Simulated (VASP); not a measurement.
# RbLuO2 (R-3m) in VASP: notebook

The runs below take RbLuO2 through electric field gradients, with PBEsol.

All numbers are computed with VASP 6.6.1; they aren't measurements. Logs are shortened: lines on timing, memory, paths and dates and some standing lists are left out, and cuts for length are marked.

## 1. The cell of the first run

It takes space group R-3m (No. 166, trigonal). The conventional cell has a = 3.331 Å, b = 3.331 Å, c = 18.759 Å, α = 90.00°, β = 90.00°, γ = 120.00°. Rb (site symmetry -3m) has 6 O at 2.83 Å and 6 Rb at 3.33 Å and 6 Lu at 3.67 Å within 3.7 Å. Within 2.9 Å of Lu (site symmetry -3m) lie 6 O at 2.19 Å. Within 2.9 Å of O (site symmetry 3m) lie 3 Lu at 2.19 Å and 3 Rb at 2.83 Å and 3 O at 2.86 Å.

## 2. Electric field gradients, PBEsol (15.02 Å³/atom)

Input file INCAR:

```
SYSTEM = RbLuO2
  PREC = Accurate
  ENCUT = 520
  EDIFF = 1E-8
  ISMEAR = -1
  SIGMA = 0.03
  LREAL = .FALSE.
  LASPH = .TRUE.
  NELM = 80
  ALGO = Normal
  ISIF = 2
  LWAVE = .FALSE.
  LCHARG = .FALSE.
  GGA = PS
  LEFG = .TRUE.
  NBANDS = 31
```

Input file KPOINTS:

```
Automatic mesh
0
G
  10 10 10
  0 0 0
```

Input file POSCAR:

```
RbLuO2
1.0
    1.6652971541      0.9614597602      6.2530213954
   -1.6652971541      0.9614597602      6.2530213954
    0.0000000000     -1.9229195204      6.2530213954
Rb Lu O
1 1 2
Direct
    0.0000000000      0.0000000000      0.0000000000
    0.5000000000      0.5000000000      0.5000000000
    0.2230000000      0.2230000000      0.2230000000
    0.7770000000      0.7770000000      0.7770000000
```

Potentials or basis: VASP PAW PBE potentials, release 64 (Rb_sv, Lu, O).

Started as:

```bash
cat potpaw_PBE.64/Rb_sv/POTCAR potpaw_PBE.64/Lu/POTCAR potpaw_PBE.64/O/POTCAR > POTCAR
mpirun -np 1 vasp_std > vasp.out
```

OUTCAR:

```text
SYSTEM = RbLuO2
   PREC = Accurate
   ENCUT = 520
   EDIFF = 1E-8
   ISMEAR = -1
   LREAL = .FALSE.
   LASPH = .TRUE.
   NELM = 80
   ISIF = 2
   GGA = PS

 ion  position               nearest neighbor table
   1  0.000  0.000  0.000-   4 2.83   3 2.83   4 2.83   4 2.83   3 2.83   3 2.83   2 3.67   2 3.67
                             2 3.67   2 3.67   2 3.67   2 3.67
   2  0.500  0.500  0.500-   3 2.19   4 2.19   3 2.19   3 2.19   4 2.19   4 2.19   1 3.67   1 3.67
                             1 3.67   1 3.67   1 3.67   1 3.67
   3  0.223  0.223  0.223-   2 2.19   2 2.19   2 2.19   1 2.83   1 2.83   1 2.83
   4  0.777  0.777  0.777-   2 2.19   2 2.19   2 2.19   1 2.83   1 2.83   1 2.83

  LATTYP: Found a trigonal (rhomboedric) cell.
 ALAT       =     6.5420100927
 COS(alpha) =     0.8704041616

  Lattice vectors:

 A1 = (   1.6652971541,   0.9614597602,   6.2530213954)
 A2 = (  -1.6652971541,   0.9614597602,   6.2530213954)
 A3 = (   0.0000000000,  -1.9229195204,   6.2530213954)

Analysis of symmetry for initial positions (statically):
=====================================================================
 Subroutine PRICEL returns:
 Original cell was already a primitive cell.

 Routine SETGRP: Setting up the symmetry group for a
 trigonal (rhombohedral) supercell.

 Subroutine GETGRP returns: Found 12 space group operations
 (whereof 12 operations were pure point group operations)
 out of a pool of 12 trial point group operations.

The static configuration has the point symmetry D_3d.

Analysis of symmetry for dynamics (positions and initial velocities):
=====================================================================
 Subroutine PRICEL returns:
 Original cell was already a primitive cell.

 Routine SETGRP: Setting up the symmetry group for a
 trigonal (rhombohedral) supercell.

 Subroutine GETGRP returns: Found 12 space group operations
 (whereof 12 operations were pure point group operations)
 out of a pool of 12 trial point group operations.

The dynamic configuration has the point symmetry D_3d.

 Subroutine INISYM returns: Found 12 space group operations
 (whereof 12 operations are pure point group operations),
 and found     1 'primitive' translations

----------------------------------------------------------------------------------------

                                     Primitive cell

  volume of cell :      60.0709

  direct lattice vectors                    reciprocal lattice vectors
     1.665297154  0.961459760  6.253021395     0.300246715  0.173347522  0.053307563
    -1.665297154  0.961459760  6.253021395    -0.300246715  0.173347522  0.053307563
     0.000000000 -1.922919520  6.253021395     0.000000000 -0.346695043  0.053307563

  length of vectors
     6.542010093  6.542010093  6.542010093     0.350769368  0.350769368  0.350769368

  position of ions in fractional coordinates (direct lattice)
     0.000000000  0.000000000  0.000000000
     0.500000000  0.500000000  0.500000000
     0.223000000  0.223000000  0.223000000
     0.777000000  0.777000000  0.777000000

  ion indices of the primitive-cell ions
   primitive index   ion index
                 1           1
                 2           2
                 3           3
                 4           4

----------------------------------------------------------------------------------------

 KPOINTS: Automatic mesh

Automatic generation of k-mesh.
 Grid dimensions read from file:
 generate k-points for:   10   10   10

 Generating k-lattice:

  Cartesian coordinates                     Fractional coordinates (reciprocal lattice)
     0.030024671  0.017334752  0.005330756     0.100000000 -0.000000000  0.000000000
    -0.030024671  0.017334752  0.005330756    -0.000000000  0.100000000  0.000000000
     0.000000000 -0.034669504  0.005330756     0.000000000  0.000000000  0.100000000

  Length of vectors
     0.035076937  0.035076937  0.035076937

  Shift w.r.t. Gamma in fractional coordinates (k-lattice)
[... 42 lines left out ...]
 SYSTEM =  RbLuO2
   PREC   = accura    normal or accurate (medium, high low for compatibility)
   ISTART =      0    job   : 0-new  1-cont  2-samecut
   ICHARG =      2    charge: 1-file 2-atom 10-const
   ISPIN  =      1    spin polarized calculation?
   LNONCOLLINEAR =      F non collinear calculations
   LSORBIT =      F    spin-orbit coupling
   LASPH  =      T    aspherical Exc in radial PAW
   ENCUT  =  520.0 eV  38.22 Ry    6.18 a.u.  12.16 12.16 12.16*2*pi/ulx,y,z
   NELM   =     80;   NELMIN=  2; NELMDL= -5     # of ELM steps
   EDIFF  = 0.1E-07   stopping-criterion for ELM
   LREAL  =      F    real-space projection
   EDIFFG = 0.1E-06   stopping-criterion for IOM
   NSW    =      0    number of steps for IOM
   IBRION =     -1    ionic relax: 0-MD 1-quasi-New 2-CG
   NFREE  =      0    steps in history (QN), initial steepest desc. (CG)
   ISIF   =      2    stress and relaxation
   ISYM   =      2    0-nonsym 1-usesym 2-fastsym
   POTIM  = 0.5000    time-step for ionic-motion
   TEBEG  =    0.0;   TEEND  =   0.0 temperature during run
   PSTRESS=    0.0 pullay stress
   NELECT =      46.0000    total number of electrons
   NUPDOWN=      -1.0000    fix difference up-down
   EMIN   =  10.00;   EMAX   =-10.00  energy-range for DOS
   EFERMI =   0.00;   METHOD = LEGACY
   ISMEAR =    -1;   SIGMA  =   0.03  broadening in eV -4-tet -1-fermi 0-gaus
   EFERMI_NEDOS =   21; number of points for ismear=-14 and -15
   IALGO  =     38    algorithm
   IMIX   =      4    mixing-type and parameters
     AMIX     =   0.40;   BMIX     =  1.00
     AMIX_MAG =   1.60;   BMIX_MAG =  1.00
  volume/ion in A,a.u.               =      15.02       101.34
  Fermi-wavevector in a.u.,A,eV,Ry     =   1.497750  2.830338 30.521353  2.243256
  Thomas-Fermi vector in A             =   2.609598
   LORBIT       =      0    0 simple, 1 ext, 2 COOP (PROOUT), +10 PAW based schemes
   GGA     = PS    functional components
   LHFCALC =     F    Hartree Fock is set to
   AEXX    =    0.0000 exact exchange contribution
   IVDW    =     0    specifies the selected vdW correction
   LEPSILON=     F    determine dielectric tensor
   LRPA    =     F    only Hartree local field effects (RPA)
 non-spin polarized calculation
  energy-cutoff  :      520.00
  volume of cell :       60.07
 maximum number of plane-waves:      1637
 NGX is ok and might be reduce to    50
   NGX = 25   NGY = 25   NGZ = 25

 number of electron      45.9999997 magnetization

 Free energy of the ion-electron system (eV)
  ---------------------------------------------------
  ext. energy  EPLUGINS =         0.00000000
  ---------------------------------------------------
  free energy    TOTEN  =       -27.19015661 eV

  energy without entropy =      -27.19015661  energy(sigma->0) =      -27.19015661

 E-fermi :   2.6102     XC(G=0): -11.1856

 val. band max:        1.9481176388   @ k =   0.0000   0.0000   0.0000
 cond. band min:       4.8731262434   @ k =   0.5000   0.5000   0.0000
 fundamental gap:      2.9250086046
 Fermi energy:         2.6102433599

 k-point     1 :       0.0000    0.0000    0.0000
  band No.  band energies     occupation
      1     -51.0881      2.00000
      2     -24.3709      2.00000
      3     -22.3455      2.00000
      4     -21.6053      2.00000
      5     -21.6053      2.00000
      6     -14.7747      2.00000
[... 805 lines left out ...]
     30      11.0939      0.00000
     31      12.6240      0.00000

 [... further k-points ...]

------------------------ aborting loop because EDIFF is reached ----------------------------------------

  FORCE on cell =-STRESS in cart. coord.  units (eV):
  Direction    XX          YY          ZZ          XY          YZ          ZX
  --------------------------------------------------------------------------------------
  -------------------------------------------------------------------------------------
  Total        3.5920579      3.5920579      3.7090974      0.0000000      0.0000000      0.0000000
  in kB       95.8053786     95.8053786     98.9269924      0.0000000      0.0000000      0.0000000
  external PRESSURE =      96.8459165 kB  Pullay stress =       0.0000000 kB

 VOLUME and BASIS-vectors are now :
 -----------------------------------------------------------------------------
  energy-cutoff  :      520.00
  volume of cell :       60.07
      direct lattice vectors                 reciprocal lattice vectors
     1.665297154  0.961459760  6.253021395     0.300246715  0.173347522  0.053307563
    -1.665297154  0.961459760  6.253021395    -0.300246715  0.173347522  0.053307563
     0.000000000 -1.922919520  6.253021395     0.000000000 -0.346695043  0.053307563

 POSITION                                       TOTAL-FORCE (eV/Angst)
 -----------------------------------------------------------------------------------
      0.00000      0.00000      0.00000         0.000000      0.000000      0.000000
      0.00000      0.00000      9.37953         0.000000      0.000000      0.000000
      0.00000      0.00000      4.18327         0.000000     -0.000000      1.086476
      0.00000      0.00000     14.57579         0.000000      0.000000     -1.086476
 -----------------------------------------------------------------------------------
    total drift:                                0.000000      0.000000      0.000000

  FREE ENERGIE OF THE ION-ELECTRON SYSTEM (eV)
  ---------------------------------------------------
  free  energy   TOTEN  =       -27.1901566121 eV

  energy  without entropy=      -27.1901566121  energy(sigma->0) =      -27.19015661

 Electric field gradients (V/A^2)
---------------------------------------------------------------------
 ion       V_xx      V_yy      V_zz      V_xy      V_xz      V_yz
---------------------------------------------------------------------
   1      60.828    60.828  -121.655     0.000    -0.000     0.000
   2    -119.849  -119.849   239.698    -0.000     0.000    -0.000
   3      -0.061    -0.061     0.121    -0.000    -0.000    -0.000
   4      -0.061    -0.061     0.121     0.000     0.000    -0.000
---------------------------------------------------------------------

 Electric field gradients after diagonalization (V/A^2)
 (convention: |V_zz| > |V_xx| > |V_yy|)
----------------------------------------------------------------------
 ion       V_xx      V_yy      V_zz     asymmetry (V_yy - V_xx)/ V_zz
----------------------------------------------------------------------
   1      60.828    60.828  -121.655       0.000
   2    -119.849  -119.849   239.698       0.000
   3      -0.061    -0.061     0.121       0.000
   4      -0.061    -0.061     0.121       0.000
----------------------------------------------------------------------

           NMR quadrupolar parameters

 Cq : quadrupolar parameter    Cq=e*Q*V_zz/h
 eta: asymmetry parameters     (V_yy - V_xx)/ V_zz
 Q  : nuclear electric quadrupole moment in mb (millibarn)
----------------------------------------------------------------------
 ion       Cq(MHz)       eta       Q (mb)
----------------------------------------------------------------------
   1      -0.294       0.000       1.000
   2       0.580       0.000       1.000
   3       0.000       0.000       1.000
   4       0.000       0.000       1.000
----------------------------------------------------------------------
```

Wall time 10 min (1 thread of Intel Xeon Platinum 8488C (Sapphire Rapids), shared host); peak memory 0.52 GiB.

Results:

```
Free energy                             : -27.1902 eV
Pressure                                : 9.7 GPa
Largest force                           : 1.086 eV/Å
Band gap on the k mesh                  : 2.92 eV (least direct gap 3.22 eV)
Largest electric field gradient by atom : Rb -121.7; Lu +239.7; O +0.1 V/Å²
```

Forces on the atoms (eV/Å):
```
Rb   0.000  0.000  0.000
Lu   0.000  0.000  0.000
O    0.000  0.000  1.086
O    0.000  0.000 -1.086
```

Stress tensor (GPa, compression positive):
```
9.58 0.00 0.00
0.00 9.58 0.00
0.00 0.00 9.89
```

Levels at points of the mesh, in eV from the valence-band top:
| k point | band 20 | band 21 | band 22 | band 23 | band 24 | band 25 | band 26 | band 27 |
| --- | --- | --- | --- | --- | --- | --- | --- | --- |
| (0.00, 0.00, 0.00) | -1.45 | -0.09 | 0.00 | 0.00 | 3.47 | 4.91 | 6.20 | 6.20 |
| (0.50, 0.00, 0.00) | -1.55 | -1.47 | -0.68 | -0.60 | 3.99 | 4.81 | 7.08 | 7.14 |
| (0.50, 0.50, 0.00) | -1.54 | -1.29 | -0.49 | -0.30 | 2.92 | 6.16 | 6.62 | 8.50 |
| (0.50, 0.50, 0.50) | -1.45 | -0.59 | -0.07 | -0.07 | 4.03 | 5.47 | 6.51 | 6.51 |

Electric field gradients, principal values (V/Å²):
| atom | least | middle | greatest (by size) |
| --- | --- | --- | --- |
| 1 Rb | 60.828 | 60.828 | -121.655 |
| 2 Lu | -119.849 | -119.849 | 239.698 |
| 3 O | -0.061 | -0.061 | 0.121 |
| 4 O | -0.061 | -0.061 | 0.121 |

Caveat: the cell stands under pressure; without QUAD_EFG the Cq values of the log hold for a quadrupole moment of 1 mb, not for the nuclei; the PAW data sets were made with another functional, which shifts forces and pressure a little; spin-orbit coupling is left out, which moves the levels of the heavy elements. A k mesh can miss the band edges.

(Continued in part 2 of 3.)
